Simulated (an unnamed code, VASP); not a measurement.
# SeO2 (P4_2/mbc) in two plane-wave programs

Wanted: the spread between two codes on one cell, functional and k mesh. The two relaxations start from unlike cells of this crystal (the structure described is the unnamed code's start), so only their ends are compared.

Main program and level: unnamed code; plane waves, with VASP 6.6.1 beside it; LDA.

**1. Starting point**

The structure is tetragonal, space group P4_2/mbc (No. 135). Conventional cell: a = 8.372 Å, b = 8.372 Å, c = 5.083 Å, α = 90.00°, β = 90.00°, γ = 90.00°. Nearest to Se lie 3 O at 1.64 to 1.81 Å. O has 1 Se at 1.64 Å nearest. Nearest to O lie 2 Se at 1.81 Å. Farther neighbours and most contacts between anions are not listed.

**2. VASP: relaxation of cell and atoms, LDA**

The relaxed volume is the usual yardstick between codes: in a stiff, nearly cubic crystal its relative difference is about their pressure difference at one cell divided by the bulk modulus.

Lines of VASP's logs that name or quote its potential files are left out.

INCAR reads:

```
SYSTEM = SeO2
PREC = Accurate
ENCUT = 600
EDIFF = 1E-07
NELM = 120
ISMEAR = -1
SIGMA = 0.01
LREAL = .FALSE.
ALGO = Normal
GGA = PW92
NBANDS = 96
LORBIT = 11
LWAVE = .FALSE.
LCHARG = .FALSE.
ISIF = 3
IBRION = 2
NSW = 80
EDIFFG = -0.005
LASPH = .TRUE.
GGA_COMPAT = .FALSE.
NELMIN = 4
EFERMI = MIDGAP
KPAR = 4
```

POSCAR reads:

```
SeO2
1.0
    8.0255009172      0.0000000000      0.0000000000
    0.0000000000      8.0255009172      0.0000000000
    0.0000000000      0.0000000000      4.9861281831
Se O
8 16
Direct
    0.2951705439      0.3658368381      0.5000000000
    0.7048294561      0.6341631619      0.5000000000
    0.3658368381      0.7048294561      0.0000000000
    0.6341631619      0.2951705439      0.0000000000
    0.8658368381      0.7951705439      0.0000000000
    0.2048294561      0.8658368381      0.5000000000
    0.7951705439      0.1341631619      0.5000000000
    0.1341631619      0.2048294561      0.0000000000
    0.3304396968      0.5689300015      0.5000000000
    0.6695603032      0.4310699985      0.5000000000
    0.5689300015      0.6695603032      0.0000000000
    0.4310699985      0.3304396968      0.0000000000
    0.0689300015      0.8304396968      0.0000000000
    0.1695603032      0.0689300015      0.5000000000
    0.8304396968      0.9310699985      0.5000000000
    0.9310699985      0.1695603032      0.0000000000
    0.1331881583      0.3668118417      0.2500000000
    0.6331881583      0.1331881583      0.7500000000
    0.3668118417      0.8668118417      0.7500000000
    0.8668118417      0.6331881583      0.2500000000
    0.8668118417      0.6331881583      0.7500000000
    0.3668118417      0.8668118417      0.2500000000
    0.6331881583      0.1331881583      0.2500000000
    0.1331881583      0.3668118417      0.7500000000
```

KPOINTS reads:

```
Automatic mesh
0
Gamma
4 4 5
0 0 0
```

Potentials, in the order of the species: Se and O (LDA family, release 64).

Launch:

```sh
$ mpirun -np 4 vasp_std
```

Numbers of over 12 decimals in the logs are rounded to 6 here.

Log:

```text
[banner, memory and clock lines left out]
running    4 mpi-ranks, on    1 nodes
 distrk:  each k-point on    1 cores,    4 groups
 distr:  one band on    1 cores,    1 groups

 POSCAR found type information on POSCAR SeO
 POSCAR found :  2 types and      24 ions
|                                                                             |
|               ----> ADVICE to this user running VASP <----                  |
|                                                                             |
|     You have a (more or less) 'large supercell' and for larger cells it     |
|     might be more efficient to use real-space projection operators.         |
|     Therefore, try LREAL= Auto in the INCAR file.                           |
|     Mind: For very accurate calculation, you might also keep the            |
|     reciprocal projection scheme (i.e. LREAL=.FALSE.).                      |
|                                                                             |

|                                                                             |
|               ----> ADVICE to this user running VASP <----                  |
|                                                                             |
|     You enforced a specific xc type in the INCAR file but a different       |
|     [... a line on the potential file left out ...]
|     I HOPE YOU KNOW WHAT YOU ARE DOING!                                     |
|                                                                             |

 LDA part: xc-table for (Slater(with rela. corr.)+PW92), standard interpolation
 POSCAR, INCAR and KPOINTS ok, starting setup
 FFT: planning ... GRIDC
 FFT: planning ... GRID_SOFT
 FFT: planning ... GRID
 WAVECAR not read
 entering main loop
       N       E                     dE             d eps       ncg     rms          rms(c)
DAV:   1     0.975741999732E+03    0.97574E+03   -0.80771E+04  3456   0.157E+03
DAV:   2    -0.840017941838E+02   -0.10597E+04   -0.10092E+04  4280   0.323E+02
DAV:   3    -0.166718061274E+03   -0.82716E+02   -0.81296E+02  3944   0.914E+01
DAV:   4    -0.168235200054E+03   -0.15171E+01   -0.15004E+01  4128   0.127E+01
DAV:   5    -0.168266392786E+03   -0.31193E-01   -0.31152E-01  3944   0.170E+00    0.467E+01
DAV:   6    -0.142072900310E+03    0.26193E+02   -0.94737E+01  3656   0.369E+01    0.213E+01
DAV:   7    -0.141748471512E+03    0.32443E+00   -0.11764E+01  3944   0.113E+01    0.136E+01
DAV:   8    -0.141489575691E+03    0.25890E+00   -0.15684E+00  3920   0.475E+00    0.251E+00
DAV:   9    -0.141405115442E+03    0.84460E-01   -0.32391E-01  3720   0.234E+00    0.417E-01
DAV:  10    -0.141406035204E+03   -0.91976E-03   -0.38232E-02  3936   0.668E-01    0.422E-01
DAV:  11    -0.141404941896E+03    0.10933E-02   -0.33424E-03  3840   0.228E-01    0.112E-01
DAV:  12    -0.141404935213E+03    0.66833E-05   -0.55267E-04  3960   0.908E-02    0.554E-02
DAV:  13    -0.141404936542E+03   -0.13296E-05   -0.78864E-05  3696   0.341E-02    0.260E-02
DAV:  14    -0.141404937696E+03   -0.11542E-05   -0.10211E-05  3984   0.122E-02    0.917E-03
DAV:  15    -0.141404937577E+03    0.11912E-06   -0.11696E-06  3792   0.525E-03    0.500E-03
DAV:  16    -0.141404937491E+03    0.85962E-07   -0.52000E-07  3520   0.247E-03
   1 F= -.14140494E+03 E0= -.14140494E+03  d E =-.141405E+03
[...]
2 F= -.14140482E+03 E0= -.14140482E+03  d E =0.115276E-03
[...]
3 F= -.14140498E+03 E0= -.14140498E+03  d E =-.385372E-04
[...]
4 F= -.14140501E+03 E0= -.14140501E+03  d E =-.301698E-04
[...]
5 F= -.14140501E+03 E0= -.14140501E+03  d E =-.316599E-04
 curvature:  -0.62 expect dE=-0.195E-04 dE for cont linesearch -0.215E-06
 trial: gam= 0.38352 g(F)=  0.301E-04 g(S)=  0.134E-05 ort = 0.489E-05 (trialstep = 0.895E+00)
 search vector abs. value=  0.453E-04
 bond charge predicted
       N       E                     dE             d eps       ncg     rms          rms(c)
DAV:   1    -0.141405031154E+03   -0.23464E-04   -0.39735E-03  3472   0.225E-01    0.433E-02
DAV:   2    -0.141405021929E+03    0.92244E-05   -0.16621E-04  3960   0.446E-02    0.149E-02
DAV:   3    -0.141405018860E+03    0.30694E-05   -0.66675E-06  3968   0.114E-02    0.683E-03
DAV:   4    -0.141405018057E+03    0.80231E-06   -0.22920E-06  3720   0.618E-03    0.210E-03
DAV:   5    -0.141405018078E+03   -0.20535E-07   -0.55540E-07  3296   0.234E-03
   6 F= -.14140502E+03 E0= -.14140502E+03  d E =-.103895E-04
 trial-energy change:   -0.000010  1 .order   -0.000009   -0.000030    0.000011
 step:   0.6764(harm=  0.6479)  dis= 0.00027  next Energy=  -141.405019 (dE=-0.118E-04)
 reached required accuracy - stopping structural energy minimisation
```

OUTCAR, selected parts (step 2):

```text
ion  position               nearest neighbor table
   1  0.295  0.366  0.500-   9 1.65  17 1.80  24 1.80
   2  0.705  0.634  0.500-  10 1.65  20 1.80  21 1.80
   3  0.366  0.705  0.000-  11 1.65  19 1.80  22 1.80
   4  0.634  0.295  0.000-  12 1.65  18 1.80  23 1.80
   5  0.866  0.795  0.000-  13 1.65  20 1.80  21 1.80
   6  0.205  0.866  0.500-  14 1.65  19 1.80  22 1.80
   7  0.795  0.134  0.500-  15 1.65  18 1.80  23 1.80
   8  0.134  0.205  0.000-  16 1.65  17 1.80  24 1.80
   9  0.330  0.569  0.500-   1 1.65
  10  0.670  0.431  0.500-   2 1.65
  11  0.569  0.670  0.000-   3 1.65
  12  0.431  0.330  0.000-   4 1.65
  13  0.069  0.830  0.000-   5 1.65
  14  0.170  0.069  0.500-   6 1.65
  15  0.830  0.931  0.500-   7 1.65
  16  0.931  0.170  0.000-   8 1.65
  17  0.133  0.367  0.250-   1 1.80   8 1.80
  18  0.633  0.133  0.750-   4 1.80   7 1.80
  19  0.367  0.867  0.750-   3 1.80   6 1.80
  20  0.867  0.633  0.250-   2 1.80   5 1.80
  21  0.867  0.633  0.750-   2 1.80   5 1.80
  22  0.367  0.867  0.250-   3 1.80   6 1.80
  23  0.633  0.133  0.250-   4 1.80   7 1.80
  24  0.133  0.367  0.750-   1 1.80   8 1.80

  LATTYP: Found a simple tetragonal cell.
 ALAT       =     8.0255009172
 C/A-ratio  =     0.6212856038

 Subroutine GETGRP returns: Found 16 space group operations
 (whereof  4 operations were pure point group operations)

The static configuration has the point symmetry C_2h.
 The point group associated with its full space group is D_4h.

 Found     18 irreducible k-points:

   k-points           NKPTS =     18   k-points in BZ     NKDIM =     18   number of bands    NBANDS=     96

   dimension x,y,z NGX =    64 NGY =   64 NGZ =   40
   dimension x,y,z NGXF=   128 NGYF=  128 NGZF=   80

   ENCUT  =  600.0 eV  44.10 Ry    6.64 a.u.  16.03 16.03  9.96*2*pi/ulx,y,z

   NELECT =     144.0000    total number of electrons

 k-points in reciprocal lattice and weights: Automatic mesh
   0.00000000  0.00000000  0.00000000       0.013
   0.25000000  0.00000000  0.00000000       0.050
   0.50000000  0.00000000  0.00000000       0.025
   0.25000000  0.25000000  0.00000000       0.050
   0.50000000  0.25000000  0.00000000       0.050
   0.50000000  0.50000000  0.00000000       0.013
   0.00000000  0.00000000  0.20000000       0.025
   0.25000000  0.00000000  0.20000000       0.100
   0.50000000  0.00000000  0.20000000       0.050
[...]
0.50000000  0.25000000  0.40000000       0.100
   0.50000000  0.50000000  0.40000000       0.025

 average (electrostatic) potential at core
       1 -63.9536       2 -63.9536       3 -63.9536       4 -63.9536       5 -63.9536
       6 -63.9536       7 -63.9536       8 -63.9536       9 -73.0665      10 -73.0665
      11 -73.0665      12 -73.0665      13 -73.0665      14 -73.0665      15 -73.0665
      16 -73.0665      17 -73.8987      18 -73.8987      19 -73.8987      20 -73.8987
      21 -73.8987      22 -73.8987      23 -73.8987      24 -73.8987

 E-fermi :   3.6902

 k-point     1 :       0.0000    0.0000    0.0000
  band No.  band energies     occupation
    ...
     68       1.5555      2.00000
     69       1.5555      2.00000
     70       1.5978      2.00000
     71       1.6174      2.00000
     72       1.6174      2.00000
     73       5.5687      0.00000
     74       5.7105      0.00000
     75       5.7105      0.00000
     76       6.1173      0.00000
     77       6.3044      0.00000
    ...

 k-point     2 :       0.2500    0.0000    0.0000
  band No.  band energies     occupation
    ...
     68       1.5392      2.00000
     69       1.5570      2.00000
     70       1.5570      2.00000
     71       1.5871      2.00000
     72       1.6495      2.00000
     73       5.6589      0.00000
     74       5.7312      0.00000
     75       5.7735      0.00000
     76       6.0673      0.00000
     77       6.2032      0.00000
    ...

 k-point     3 :       0.5000    0.0000    0.0000
  band No.  band energies     occupation
    ...
     68       1.3785      2.00000
     69       1.5673      2.00000
     70       1.5673      2.00000
     71       1.6645      2.00000
     72       1.6645      2.00000
     73       5.8049      0.00000
     74       5.8049      0.00000
     75       5.8951      0.00000
     76       5.8951      0.00000
     77       6.0351      0.00000
    ...

  Total        0.0481620      0.0481620      0.0154827     -0.0000000     -0.0000000      0.0000000
  in kB        0.2400527      0.2400527      0.0771701     -0.0000000     -0.0000000      0.0000000
  external PRESSURE =       0.1857585 kB  Pullay stress =       0.0000000 kB

  energy-cutoff  :      600.00
  volume of cell :      321.45
      direct lattice vectors                 reciprocal lattice vectors
     8.027375846 -0.000000000 -0.000000000     0.124573711 -0.000000000  0.000000000
     0.000000000  8.027375846  0.000000000     0.000000000  0.124573711  0.000000000
    -0.000000000 -0.000000000  4.988404975    -0.000000000 -0.000000000  0.200464879

 POSITION                                       TOTAL-FORCE (eV/Angst)
 -----------------------------------------------------------------------------------
      2.36902      2.93700      2.49420         0.003940     -0.001879      0.000000
      5.65836      5.09037      2.49420        -0.003940      0.001879     -0.000000
      2.93700      5.65836      0.00000        -0.001879     -0.003940      0.000000
      5.09037      2.36902      4.98840         0.001879      0.003940     -0.000000
      6.95069      6.38270      0.00000        -0.001879      0.003940      0.000000
      1.64467      6.95069      2.49420        -0.003940     -0.001879      0.000000
      6.38270      1.07669      2.49420         0.003940      0.001879     -0.000000
      1.07669      1.64467      0.00000         0.001879     -0.003940      0.000000
      2.65226      4.56702      2.49420        -0.003598      0.000228      0.000000
      5.37512      3.46036      2.49420         0.003598     -0.000228      0.000000
      4.56702      5.37512      0.00000         0.000228      0.003598      0.000000
      3.46036      2.65226      0.00000        -0.000228     -0.003598     -0.000000
      0.55333      6.66595      0.00000         0.000228     -0.003598     -0.000000
      1.36143      0.55333      2.49420         0.003598      0.000228      0.000000
      6.66595      7.47404      2.49420        -0.003598     -0.000228     -0.000000
      7.47404      1.36143      0.00000        -0.000228      0.003598      0.000000
      1.06932      2.94437      1.24710        -0.003215      0.003215      0.000000
      5.08301      1.06932      3.74130        -0.003215     -0.003215     -0.000000
      2.94437      6.95806      3.74130         0.003215      0.003215      0.000000
      6.95806      5.08301      1.24710         0.003215     -0.003215     -0.000000
      6.95806      5.08301      3.74130         0.003215     -0.003215     -0.000000
      2.94437      6.95806      1.24710         0.003215      0.003215      0.000000
      5.08301      1.06932      1.24710        -0.003215     -0.003215     -0.000000
      1.06932      2.94437      3.74130        -0.003215      0.003215      0.000000
 -----------------------------------------------------------------------------------
    total drift:                               -0.000000      0.000000      0.000000

  FREE ENERGIE OF THE ION-ELECTRON SYSTEM (eV)
  ---------------------------------------------------
  free  energy   TOTEN  =      -141.4050180780 eV

  energy  without entropy=     -141.4050180780  energy(sigma->0) =     -141.40501808

 reached required accuracy - stopping structural energy minimisation

 total charge
# of ion       s       p       d       tot
------------------------------------------
    1        1.527   1.940   0.331   3.798
    2        1.527   1.940   0.331   3.798
    3        1.527   1.940   0.331   3.798
    4        1.527   1.940   0.331   3.798
    5        1.527   1.940   0.331   3.798
    6        1.527   1.940   0.331   3.798
    7        1.527   1.940   0.331   3.798
    8        1.527   1.940   0.331   3.798
    9        1.578   3.424   0.000   5.002
   10        1.578   3.424   0.000   5.002
   11        1.578   3.424   0.000   5.002
   12        1.578   3.424   0.000   5.002
   13        1.578   3.424   0.000   5.002
   14        1.578   3.424   0.000   5.002
   15        1.578   3.424   0.000   5.002
   16        1.578   3.424   0.000   5.002
   17        1.585   3.422   0.000   5.007
   18        1.585   3.422   0.000   5.007
   19        1.585   3.422   0.000   5.007
   20        1.585   3.422   0.000   5.007
   21        1.585   3.422   0.000   5.007
   22        1.585   3.422   0.000   5.007
   23        1.585   3.422   0.000   5.007
   24        1.585   3.422   0.000   5.007
--------------------------------------------------
tot         37.518  70.285   2.650 110.454

[... 3 further parts left out ...]
```

The run keeps the 16 symmetry operations of its start, so it cannot find a distortion of lower symmetry.

(Continued in part 2 of 2.)

[Lines on the potential files, build, host, timing and source positions are cut from VASP's logs without a mark.]

[Logs are printed without paths, hosts, clocks, repeated set-up lines and the standing remarks that a program may print on its own settings, such as how far it seeks lower states.]

[Hosts, paths, dates, database ids (printed as entryN), source tags and the programs' standing remarks are cut or masked in the printed files.]

[VASP runs that did not converge can be left out without a line of their own.]
